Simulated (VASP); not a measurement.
# CsK3 (Pm-3m) in VASP: further runs

Runs on CsK3. Level: r2SCAN. Tasks: single point.

Program: VASP 6.6.1. These are calculated values, not measurements. Logs are shortened: lines on timing, memory, paths and dates and some standing lists are left out, and cuts for length are marked.

## Step 1: The cell of the first run

The structure is cubic, space group Pm-3m (No. 221). The conventional cell has a = 7.034 Å, b = 7.034 Å, c = 7.034 Å, α = 90.00°, β = 90.00°, γ = 90.00°.

## Step 2: Single point, r2SCAN

Contents of POSCAR:

```
CsK3
1.0
    7.0342900000      0.0000000000      0.0000000000
    0.0000000000      7.0342900000      0.0000000000
    0.0000000000      0.0000000000      7.0342900000
K Cs
3 1
Direct
    0.0000000000      0.5000000000      0.5000000000
    0.5000000000      0.0000000000      0.5000000000
    0.5000000000      0.5000000000      0.0000000000
    0.0000000000      0.0000000000      0.0000000000
```

Contents of INCAR.step1:

```
SYSTEM = CsK3
  ALGO = Normal
  EDIFF = 1E-4
  ENCUT = 520
  GGA = PE
  ISMEAR = -1
  LASPH = .True.
  LCHARG = .False.
  LREAL = .False.
  LWAVE = .True.
  NBANDS = 26
  NELM = 100
  PREC = Accurate
  SIGMA = 0.1
```

Contents of INCAR.step2:

```
SYSTEM = CsK3
  ALGO = Normal
  EDIFF = 1E-7
  ENCUT = 520
  ISIF = 2
  ISMEAR = -1
  ISTART = 1
  LASPH = .True.
  LCHARG = .False.
  LMIXTAU = .True.
  LREAL = .False.
  LWAVE = .False.
  METAGGA = R2SCAN
  NBANDS = 26
  NELM = 100
  PREC = Accurate
  SIGMA = 0.1
```

Contents of KPOINTS:

```
k-points
0
Gamma
  4 4 4
  0 0 0
```

Potentials or basis: VASP PAW PBE potentials, release 64 (K_sv, Cs_sv).

Run with:

```sh
$ cat potpaw_PBE.64/K_sv/POTCAR potpaw_PBE.64/Cs_sv/POTCAR > POTCAR
$ cp INCAR.step1 INCAR
$ mpirun -np 1 vasp_std > vasp.out
$ cp INCAR.step2 INCAR
$ mpirun -np 1 vasp_std > vasp.out
```

OUTCAR:

```text
SYSTEM = CsK3
   EDIFF = 1E-7
   ENCUT = 520
   ISIF = 2
   ISMEAR = -1
   ISTART = 1
   LASPH = .True.
   LREAL = .False.
   METAGGA = R2SCAN
   NELM = 100
   PREC = Accurate

 ion  position               nearest neighbor table
   1  0.000  0.500  0.500-
   2  0.500  0.000  0.500-
   3  0.500  0.500  0.000-
   4  0.000  0.000  0.000-

  LATTYP: Found a simple cubic cell.
 ALAT       =     7.0342900000

  Lattice vectors:

 A1 = (   7.0342900000,   0.0000000000,   0.0000000000)
 A2 = (   0.0000000000,   7.0342900000,   0.0000000000)
 A3 = (   0.0000000000,   0.0000000000,   7.0342900000)

Analysis of symmetry for initial positions (statically):
=====================================================================
 Subroutine PRICEL returns:
 Original cell was already a primitive cell.

 Routine SETGRP: Setting up the symmetry group for a
 simple cubic supercell.

 Subroutine GETGRP returns: Found 48 space group operations
 (whereof 48 operations were pure point group operations)
 out of a pool of 48 trial point group operations.

The static configuration has the point symmetry O_h .

Analysis of symmetry for dynamics (positions and initial velocities):
=====================================================================
 Subroutine PRICEL returns:
 Original cell was already a primitive cell.

 Routine SETGRP: Setting up the symmetry group for a
 simple cubic supercell.

 Subroutine GETGRP returns: Found 48 space group operations
 (whereof 48 operations were pure point group operations)
 out of a pool of 48 trial point group operations.

The dynamic configuration has the point symmetry O_h .

 Subroutine INISYM returns: Found 48 space group operations
 (whereof 48 operations are pure point group operations),
 and found     1 'primitive' translations

----------------------------------------------------------------------------------------

                                     Primitive cell

  volume of cell :     348.0654

  direct lattice vectors                    reciprocal lattice vectors
     7.034290000  0.000000000  0.000000000     0.142160758  0.000000000  0.000000000
     0.000000000  7.034290000  0.000000000     0.000000000  0.142160758  0.000000000
     0.000000000  0.000000000  7.034290000     0.000000000  0.000000000  0.142160758

  length of vectors
     7.034290000  7.034290000  7.034290000     0.142160758  0.142160758  0.142160758

  position of ions in fractional coordinates (direct lattice)
     0.000000000  0.500000000  0.500000000
     0.500000000  0.000000000  0.500000000
     0.500000000  0.500000000  0.000000000
     0.000000000  0.000000000  0.000000000

  ion indices of the primitive-cell ions
   primitive index   ion index
                 1           1
                 2           2
                 3           3
                 4           4

----------------------------------------------------------------------------------------

 KPOINTS: k-points

Automatic generation of k-mesh.
 Grid dimensions read from file:
 generate k-points for:    4    4    4

 Generating k-lattice:

  Cartesian coordinates                     Fractional coordinates (reciprocal lattice)
     0.035540190  0.000000000  0.000000000     0.250000000  0.000000000  0.000000000
     0.000000000  0.035540190  0.000000000     0.000000000  0.250000000  0.000000000
     0.000000000  0.000000000  0.035540190     0.000000000  0.000000000  0.250000000

  Length of vectors
     0.035540190  0.035540190  0.035540190

  Shift w.r.t. Gamma in fractional coordinates (k-lattice)
     0.000000000  0.000000000  0.000000000

 Subroutine IBZKPT returns following result:
 ===========================================

 Found     10 irreducible k-points:

 Following reciprocal coordinates:
            Coordinates               Weight
  0.000000  0.000000  0.000000      1.000000
  0.250000  0.000000  0.000000      6.000000
  0.500000  0.000000  0.000000      3.000000
  0.250000  0.250000  0.000000     12.000000
  0.500000  0.250000  0.000000     12.000000
  0.500000  0.500000  0.000000      3.000000
  0.250000  0.250000  0.250000      8.000000
  0.500000  0.250000  0.250000     12.000000
  0.500000  0.500000  0.250000      6.000000
  0.500000  0.500000  0.500000      1.000000
   k-points           NKPTS =     10   k-points in BZ     NKDIM =     10   number of bands    NBANDS=     26
   number of dos      NEDOS =    301   number of ions     NIONS =      4
   total plane-waves  NPLWV = 157464
   dimension x,y,z NGX =    54 NGY =   54 NGZ =   54
   dimension x,y,z NGXF=   108 NGYF=  108 NGZF=  108
   ions per type =               3   1
   NGX,Y,Z   is equivalent  to a cutoff of  12.76, 12.76, 12.76 a.u.
   NGXF,Y,Z  is equivalent  to a cutoff of  25.52, 25.52, 25.52 a.u.
 SYSTEM =  CsK3
   PREC   = accura    normal or accurate (medium, high low for compatibility)
   ISTART =      1    job   : 0-new  1-cont  2-samecut
   ICHARG =      0    charge: 1-file 2-atom 10-const
   ISPIN  =      1    spin polarized calculation?
   LNONCOLLINEAR =      F non collinear calculations
   LSORBIT =      F    spin-orbit coupling
   LASPH  =      T    aspherical Exc in radial PAW
   ENCUT  =  520.0 eV  38.22 Ry    6.18 a.u.  13.08 13.08 13.08*2*pi/ulx,y,z
   NELM   =    100;   NELMIN=  2; NELMDL=  0     # of ELM steps
   EDIFF  = 0.1E-06   stopping-criterion for ELM
   LREAL  =      F    real-space projection
   EDIFFG = 0.1E-05   stopping-criterion for IOM
   NSW    =      0    number of steps for IOM
   IBRION =     -1    ionic relax: 0-MD 1-quasi-New 2-CG
   NFREE  =      0    steps in history (QN), initial steepest desc. (CG)
   ISIF   =      2    stress and relaxation
   ISYM   =      2    0-nonsym 1-usesym 2-fastsym
   POTIM  = 0.5000    time-step for ionic-motion
   TEBEG  =    0.0;   TEEND  =   0.0 temperature during run
   PSTRESS=    0.0 pullay stress
   NELECT =      36.0000    total number of electrons
   NUPDOWN=      -1.0000    fix difference up-down
   EMIN   =  10.00;   EMAX   =-10.00  energy-range for DOS
   EFERMI =   0.00;   METHOD = LEGACY
   ISMEAR =    -1;   SIGMA  =   0.10  broadening in eV -4-tet -1-fermi 0-gaus
   EFERMI_NEDOS =   21; number of points for ismear=-14 and -15
   IALGO  =     38    algorithm
   IMIX   =      4    mixing-type and parameters
     AMIX     =   0.40;   BMIX     =  1.00
     AMIX_MAG =   1.60;   BMIX_MAG =  1.00
  volume/ion in A,a.u.               =      87.02       587.22
  Fermi-wavevector in a.u.,A,eV,Ry     =   0.768461  1.452181  8.034688  0.590533
  Thomas-Fermi vector in A             =   1.869239
   LORBIT       =      0    0 simple, 1 ext, 2 COOP (PROOUT), +10 PAW based schemes
   METAGGA = R2SCAN    functional components
   LHFCALC =     F    Hartree Fock is set to
   AEXX    =    0.0000 exact exchange contribution
   IVDW    =     0    specifies the selected vdW correction
   LEPSILON=     F    determine dielectric tensor
   LRPA    =     F    only Hartree local field effects (RPA)
 non-spin polarized calculation
  energy-cutoff  :      520.00
  volume of cell :      348.07
 maximum number of plane-waves:      9448
 NGX is ok and might be reduce to    54
   NGX = 27   NGY = 27   NGZ = 27

 number of electron      35.9999996 magnetization

 Free energy of the ion-electron system (eV)
  ---------------------------------------------------
  ext. energy  EPLUGINS =         0.00000000
  ---------------------------------------------------
  free energy    TOTEN  =       -43.02940525 eV

  energy without entropy =      -42.89301783  energy(sigma->0) =      -42.96121154

 E-fermi :   0.0526     XC(G=0):  -5.7295

 val. band max:       -0.0740489550   @ k =   0.5000   0.5000   0.2500
 cond. band min:       0.0841816479   @ k =   0.5000   0.5000   0.2500
 fundamental gap:      0.1582306029
 Fermi energy:         0.0526399772

 k-point     1 :       0.0000    0.0000    0.0000
  band No.  band energies     occupation
      1     -33.7249      2.00000
      2     -33.7232      2.00000
      3     -33.7232      2.00000
      4     -24.5546      2.00000
      5     -16.4386      2.00000
      6     -16.4386      2.00000
[... 18 lines left out ...]
     25       2.0886      0.00000
     26       2.0886      0.00000

 k-point     2 :       0.2500    0.0000    0.0000
  band No.  band energies     occupation
      1     -33.7247      2.00000
      2     -33.7234      2.00000
      3     -33.7232      2.00000
      4     -24.5546      2.00000
      5     -16.4368      2.00000
      6     -16.4368      2.00000
[... 18 lines left out ...]
     25       2.2443      0.00000
     26       2.3732      0.00000

 k-point     3 :       0.5000    0.0000    0.0000
  band No.  band energies     occupation
      1     -33.7243      2.00000
      2     -33.7237      2.00000
      3     -33.7232      2.00000
      4     -24.5545      2.00000
      5     -16.4341      2.00000
      6     -16.4341      2.00000
[... 18 lines left out ...]
     25       2.5217      0.00000
     26       2.8645      0.00000

 k-point     4 :       0.2500    0.2500    0.0000
  band No.  band energies     occupation
      1     -33.7245      2.00000
      2     -33.7234      2.00000
      3     -33.7233      2.00000
      4     -24.5545      2.00000
      5     -16.4385      2.00000
      6     -16.4350      2.00000
[... 18 lines left out ...]
     25       2.3912      0.00000
     26       2.4928      0.00000
[... 90 lines left out ...]
      1     -33.7240      2.00000
      2     -33.7237      2.00000
      3     -33.7234      2.00000
      4     -24.5545      2.00000
      5     -16.4393      2.00000
      6     -16.4384      2.00000
[... 18 lines left out ...]
     25       2.7320      0.00000
     26       2.8081      0.00000

 k-point     9 :       0.5000    0.5000    0.2500
  band No.  band energies     occupation
      1     -33.7237      2.00000
      2     -33.7237      2.00000
      3     -33.7237      2.00000
      4     -24.5545      2.00000
      5     -16.4421      2.00000
      6     -16.4389      2.00000
[... 18 lines left out ...]
     25       3.1436      0.00000
     26       3.3609      0.00000

 k-point    10 :       0.5000    0.5000    0.5000
  band No.  band energies     occupation
      1     -33.7237      2.00000
      2     -33.7237      2.00000
      3     -33.7237      2.00000
      4     -24.5545      2.00000
      5     -16.4422      2.00000
      6     -16.4422      2.00000
[... 18 lines left out ...]
     25       3.3463      0.00000
     26       3.3463      0.00000

------------------------ aborting loop because EDIFF is reached ----------------------------------------

  FORCE on cell =-STRESS in cart. coord.  units (eV):
  Direction    XX          YY          ZZ          XY          YZ          ZX
  --------------------------------------------------------------------------------------
  -------------------------------------------------------------------------------------
  Total        0.0319986      0.0319986      0.0319986      0.0000000     -0.0000000      0.0000000
  in kB        0.1472924      0.1472924      0.1472924      0.0000000     -0.0000000      0.0000000
  external PRESSURE =       0.1472924 kB  Pullay stress =       0.0000000 kB

 VOLUME and BASIS-vectors are now :
 -----------------------------------------------------------------------------
  energy-cutoff  :      520.00
  volume of cell :      348.07
      direct lattice vectors                 reciprocal lattice vectors
     7.034290000  0.000000000  0.000000000     0.142160758  0.000000000  0.000000000
     0.000000000  7.034290000  0.000000000     0.000000000  0.142160758  0.000000000
     0.000000000  0.000000000  7.034290000     0.000000000  0.000000000  0.142160758

 POSITION                                       TOTAL-FORCE (eV/Angst)
 -----------------------------------------------------------------------------------
      0.00000      3.51715      3.51715         0.000000      0.000000      0.000000
      3.51715      0.00000      3.51715         0.000000      0.000000      0.000000
      3.51715      3.51715      0.00000         0.000000      0.000000      0.000000
      0.00000      0.00000      0.00000         0.000000      0.000000      0.000000
 -----------------------------------------------------------------------------------
    total drift:                                0.000000      0.000000      0.000000

  FREE ENERGIE OF THE ION-ELECTRON SYSTEM (eV)
  ---------------------------------------------------
  free  energy   TOTEN  =       -43.0294052525 eV

  energy  without entropy=      -42.8930178276  energy(sigma->0) =      -42.96121154
```

It took 12 min on 1 thread of Oxide Virtual Turin-like, shared host; peak memory 0.42 GiB.

What came out:

```yaml
Free_energy: -43.0294 eV
Pressure: 0.0 GPa
Band_gap_on_the_k_mesh: zero (bands 18 and 19 overlap by 0.83 eV)
```

Levels at points of the mesh, in eV from the Fermi level:
| k point | band 15 | band 16 | band 17 | band 18 | band 19 | band 20 | band 21 | band 22 |
| --- | --- | --- | --- | --- | --- | --- | --- | --- |
| (0.00, 0.00, 0.00) | -11.05 | -11.05 | -2.09 | 0.56 | 0.56 | 1.20 | 1.37 | 1.37 |
| (0.50, 0.00, 0.00) | -11.05 | -11.05 | -1.17 | -1.15 | 0.94 | 1.32 | 1.32 | 1.56 |
| (0.50, 0.50, 0.00) | -11.05 | -11.05 | -0.52 | -0.27 | -0.27 | -0.22 | 1.70 | 1.70 |
| (0.50, 0.50, 0.50) | -11.05 | -11.05 | 0.14 | 0.14 | 0.14 | 0.37 | 0.60 | 0.60 |

Caveat: the PAW data sets were made with another functional, which shifts forces and pressure a little; spin-orbit coupling is left out, which moves the levels of the heavy elements.

(Continued in part 2 of 2.)

The gap in the log of VASP goes by the Fermi energy; the results here count the filled bands.